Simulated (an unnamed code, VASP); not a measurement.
# Tl4S3 (P2_1/c): VASP beside the unnamed code, part 3 of 3

One calculation is typed for both programs; each brings its own data sets. How far apart do they land? Of the first pair: The structure shown is the start of the unnamed-code relaxation below; VASP solves that cell, so the two are compared at the walk's first step.

VASP 6.6.1 and the unnamed code.

So far. Step 3 (VASP: single point, LDA, start cell, pair 1): The run ends at a pressure of -3.02 GPa, with forces up to 0.16 eV/Å.

### Step 6. VASP: single point, LDA, relaxed cell, pair 2

Level of this step: LDA; plane waves and PAW (Tl_d, S) (VASP).

The same cell, functional (in two slightly different forms), mesh and smearing now go to VASP, with its own data sets.

Contents of INCAR:

```
SYSTEM = Tl4S3
PREC = Accurate
ENCUT = 500
EDIFF = 1E-06
NELM = 120
ISMEAR = -1
SIGMA = 0.01
LREAL = .FALSE.
ALGO = Normal
GGA = PW92
NBANDS = 164
LORBIT = 11
LWAVE = .FALSE.
LCHARG = .FALSE.
ISIF = 2
LASPH = .TRUE.
GGA_COMPAT = .FALSE.
EFERMI = MIDGAP
KPAR = 4
```

Contents of POSCAR:

```
Tl4S3
1.0
    7.6131789528      0.0000000000     -0.0507403244
    0.0000000000     12.6055627657      0.0000000000
   -1.8381540610      0.0000000000      7.5800701501
Tl S
16 12
Direct
    0.3365812291      0.2290651739      0.4677598453
    0.6634187709      0.7290651739      0.0322401547
    0.6634187709      0.7709348261      0.5322401547
    0.3365812291      0.2709348261      0.9677598453
    0.8669331235      0.1924087615      0.5929309871
    0.1330668765      0.6924087615      0.9070690129
    0.1330668765      0.8075912385      0.4070690129
    0.8669331235      0.3075912385      0.0929309871
    0.8853353520      0.4448562481      0.7145206796
    0.1146646480      0.9448562481      0.7854793204
    0.1146646480      0.5551437519      0.2854793204
    0.8853353520      0.0551437519      0.2145206796
    0.5501938030      0.5020031554      0.2887595427
    0.4498061970      0.0020031554      0.2112404573
    0.4498061970      0.4979968446      0.7112404573
    0.5501938030      0.9979968446      0.7887595427
    0.0844944808      0.1419219195      0.9482943403
    0.9155055192      0.6419219195      0.5517056597
    0.9155055192      0.8580780805      0.0517056597
    0.0844944808      0.3580780805      0.4482943403
    0.5580366193      0.2433506040      0.7728878055
    0.4419633807      0.7433506040      0.7271121945
    0.4419633807      0.7566493960      0.2271121945
    0.5580366193      0.2566493960      0.2728878055
    0.2341598579      0.0370875433      0.4630431531
    0.7658401421      0.5370875433      0.0369568469
    0.7658401421      0.9629124567      0.5369568469
    0.2341598579      0.4629124567      0.9630431531
```

Contents of KPOINTS:

```
Automatic mesh
0
Gamma
4 2 4
0 0 0
```

PAW data sets: Tl_d and S (LDA family, release 64).

Launch:

```console
> mpirun -np 4 vasp_std
```

What it wrote:

```text
[banner, memory and clock lines left out]
running    4 mpi-ranks, on    1 nodes
[...]
[... a notice as in an earlier step ...]

 [... a notice as in an earlier step ...]

 LDA part: xc-table for (Slater(with rela. corr.)+PW92), standard interpolation
 POSCAR, INCAR and KPOINTS ok, starting setup
[...]
entering main loop
       N       E                     dE             d eps       ncg     rms          rms(c)
DAV:   1     0.171626799808E+04    0.17163E+04   -0.13878E+05  6616   0.153E+03
DAV:   2     0.134656889792E+01   -0.17149E+04   -0.16650E+04  7236   0.343E+02
DAV:   3    -0.111924317335E+03   -0.11327E+03   -0.11114E+03  7504   0.670E+01
DAV:   4    -0.115079158761E+03   -0.31548E+01   -0.31323E+01  7344   0.107E+01
[...]
DAV:  13    -0.109887416340E+03   -0.36062E-05   -0.43559E-05  7376   0.178E-02    0.203E-02
DAV:  14    -0.109887413334E+03    0.30060E-05   -0.11157E-05  6176   0.708E-03    0.899E-03
DAV:  15    -0.109887413469E+03   -0.13498E-06   -0.12037E-06  4160   0.210E-03
   1 F= -.10988741E+03 E0= -.10988741E+03  d E =-.379782E-13
```

Hardware: 4 MPI ranks of AMD EPYC 9R45 (Zen 5), shared host.

Parts of OUTCAR (step 6):

```text
  Total       -0.0032573     -0.0541713      0.0044086      0.0000000      0.0000000     -0.0498729
  in kB       -0.0071857     -0.1195036      0.0097256      0.0000000      0.0000000     -0.1100211
  external PRESSURE =      -0.0389879 kB  Pullay stress =       0.0000000 kB

 POSITION                                       TOTAL-FORCE (eV/Angst)
 -----------------------------------------------------------------------------------
      1.70264      2.88750      3.52857         0.002610      0.004304     -0.002628
      4.99146      9.19028      0.21072        -0.002610      0.004304      0.002628
      4.07239      9.71807      4.00076        -0.002610     -0.004304      0.002628
      0.78356      3.41529      7.31861         0.002610     -0.004304     -0.002628
      5.51022      2.42542      4.45047         0.001021      0.002068     -0.003560
     -0.65427      8.72820      6.86889        -0.001021      0.002068      0.003560
      0.26481     10.18014      3.07886        -0.001021     -0.002068      0.003560
      6.42930      3.87736      0.66043         0.001021     -0.002068     -0.003560
      5.42682      5.60766      5.37119        -0.007605     -0.006015      0.000289
     -0.57087     11.91044      5.94817         0.007605     -0.006015     -0.000289
      0.34821      6.99790      2.15814         0.007605      0.006015     -0.000289
      6.34589      0.69512      1.58116        -0.007605      0.006015      0.000289
      3.65794      6.32803      2.16090        -0.001377     -0.000416      0.004458
      3.03616      0.02525      1.57839         0.001377     -0.000416     -0.004458
[...]
-----------------------------------------------------------------------------------
    total drift:                                0.000000     -0.000000      0.000000

  FREE ENERGIE OF THE ION-ELECTRON SYSTEM (eV)
  ---------------------------------------------------
  free  energy   TOTEN  =      -109.8874134691 eV

  energy  without entropy=     -109.8874134691  energy(sigma->0) =     -109.88741347

[... 1 part as in an earlier step ...]

[... 2 further parts left out ...]
[key lines of the parts left out:]
E-fermi :   5.1545
```

The run ends at a pressure of 0.00 GPa, with forces up to 0.0098 eV/Å.

### Step 7. Differences

What differs besides the data sets and the points named for the pairs above, as far as they apply: the cutoff is 420 eV in the unnamed code and 500 eV in VASP; the unnamed code's pressure holds a Pulay correction, VASP's none. Total energies have different zeros and are not compared.

Both answers:

| quantity | unnamed code | VASP | difference |
| --- | --- | --- | --- |
| pressure (GPa) | -0.01 | 0.00 | -0.01 |
| gap on the k mesh (eV) | 0.569 | 0.567 | +0.002 |

The largest component of a force difference here is 8 meV/Å. A gap on the mesh is an upper bound, since the band edges may lie between its points; neither run holds spin-orbit coupling, which can move the band edges of a compound of Tl.

### Step 8. Results

```
r.m.s. force difference (single point, LDA, start cell, pair 1)           : 3.7 meV/Å
difference in gap on the k mesh (single point, LDA, relaxed cell, pair 2) : 0.0017 eV
```

In words: The r.m.s. force difference is 3.7 meV/Å (single point, LDA, start cell, pair 1), within the 12 meV/Å picked in this series as the mark of a large difference. How closely two codes agree says nothing of how well the functional describes the real material.

[Lines on the potential files, build, host, timing and source positions are cut from VASP's logs without a mark.]

[Logs are printed without paths, hosts, clocks, repeated set-up lines and the standing remarks that a program may print on its own settings, such as how far it seeks lower states.]

[Hosts, paths, dates, database ids (printed as entryN), source tags and the programs' standing remarks are cut or masked in the printed files.]

[VASP runs that did not converge can be left out without a line of their own.]
